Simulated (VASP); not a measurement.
Here is a VASP 6.6.1 calculation.

Contents of INCAR:

```
SYSTEM = CrTe2
PREC = Accurate
ENCUT = 520
EDIFF = 1E-6
ISMEAR = 0
SIGMA = 0.03
LREAL = .False.
LASPH = .True.
NELM = 150
ALGO = Normal
ISIF = 2
LWAVE = .False.
LCHARG = .False.
ISPIN = 2
MAGMOM = 0 0 0 0 0 0 0 0 3 3 3 3
LORBIT = 11
LMAXMIX = 4
LDIPOL = .True.
IDIPOL = 3
DIPOL = 0.5 0.5 0.500
GGA = PE
IVDW = 12
NBANDS = 64
AMIX = 0.2
BMIX = 1E-4
AMIX_MAG = 0.8
BMIX_MAG = 1E-4
LVHAR = .True.
LVACPOTAV = .True.
LUSENCCL = .False.
```

KPOINTS

```
Automatic mesh
0
Gamma
  6 6 1
  0 0 0
```

POSCAR

```
CrTe2                                   
1.0
    3.7232383170     -0.0000000002      0.0000000000
   -1.8616191538      3.2244189702      0.0000000000
    0.0000000000      0.0000000000     39.6720939700
  Te              Cr            
     8     4
Direct
     0.3333333300000021    0.6666666599999971    0.2337818202491594
     0.6666666699999979    0.3333333400000029    0.3141751135704590
     0.3333333300000021    0.6666666599999971    0.3851464329872060
     0.6666666699999979    0.3333333400000029    0.4641903670960578
     0.3333333300000021    0.6666666599999971    0.5358096329039422
     0.6666666699999979    0.3333333400000029    0.6148535670127938
     0.3333333300000021    0.6666666599999971    0.6858248864295412
     0.6666666699999979    0.3333333400000029    0.7662181797508406
     0.0000000000000000    0.0000000000000000    0.2742400685446089
     0.0000000000000000    0.0000000000000000    0.4247160888996629
     0.0000000000000000    0.0000000000000000    0.5752839111003371
     0.0000000000000000    0.0000000000000000    0.7257599314553913
```

Contents of KPOINTS_OPT:

```
explicit points
3
Reciprocal
 0.0000000000  0.0000000000  0.0000000000 1
 0.5000000000  0.0000000000  0.0000000000 1
 0.3333333300  0.3333333300  0.0000000000 1
```

Potentials or basis: VASP PAW PBE potentials, release 64 (Te, Cr_pv).

Run with:

```console
$ cat potpaw_PBE.64/Te/POTCAR potpaw_PBE.64/Cr_pv/POTCAR > POTCAR
$ mpirun -np 1 vasp_std > vasp.out
```

**Question.** What does it give for the site moments?

**Answer.** Te +0.02, +0.01, -0.13, -0.15; Cr -0.31, +2.70 μB.

**Question.** Predict the net moment.

**Answer.** 4.39 μB per cell.

Forces in eV/Å, atoms in the order of the input:
```
Te   0.000  0.000  0.193
Te   0.000  0.000 -0.201
Te   0.000  0.000 -0.004
Te   0.000  0.000  0.005
Te   0.000  0.000 -0.005
Te   0.000  0.000  0.004
Te   0.000  0.000  0.201
Te   0.000  0.000 -0.193
Cr   0.000  0.000  0.041
Cr   0.000  0.000 -0.011
Cr   0.000  0.000  0.011
Cr   0.000  0.000 -0.041
```

Caveat: only a ferromagnetic start was run, and an antiferromagnetic order may lie lower in energy.

Timing: the PBE+D3(BJ) band structure behind this (12 atoms in its input) took 26 min (wall time) on one NVIDIA H100 GPU, with one MPI rank of AMD EPYC 7R13 (Zen 3). The host and GPU were shared, so the time is rough.
